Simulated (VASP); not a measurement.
## TiSeS: equation of state with PBE

Crystal: TiSeS.

```
Se Ti S
1.0
     3.48827    0.00000    0.00000
    -1.74413    3.02093    0.00000
     0.00000    0.00000    6.18189
Se Ti S
1 1 1
Direct
  0.66667 0.33333 0.24321
  0.33333 0.66667 0.98598
  0.00000 0.00000 0.77081
```

The cell comes from a database or a generator and needn't be the stable form of this composition.

```json
{
  "Program": "VASP 6.6.1",
  "Task": "equation of state",
  "Functional": "PBE",
  "Potentials or basis": "VASP PAW PBE potentials, release 64 (Se, Ti_sv, S)",
  "Cutoff": "520 eV",
  "k mesh": "9 × 9 × 5",
  "Occupations": "fermi-dirac, width 0.05 eV",
  "Spin": "no spin polarisation"
}
```

The equilibrium volume is 21.92 Å³/atom and the bulk modulus at fixed shape and positions is 82 GPa. The pressure derivative of the bulk modulus is 4.1.

Energy against volume, from the lowest point:
```tsv
volume (Å³/atom)	energy (meV/atom)
20.412	29.28
20.846	14.06
21.280	4.48
21.715	0.00
22.149	0.14
22.583	4.45
23.017	12.52
```

All runs of the series together: 8.7 min on 1 thread of Intel(R) Xeon(R) Platinum 8488C (Sapphire Rapids), with other jobs on the host.

Caveat: the cell was scaled at fixed shape and fractional positions, which overstates the stiffness of a crystal with free parameters, most of all of layers and chains; this functional lacks dispersion, which binds the layers, so the pressure and a relaxed spacing across them are unreliable.
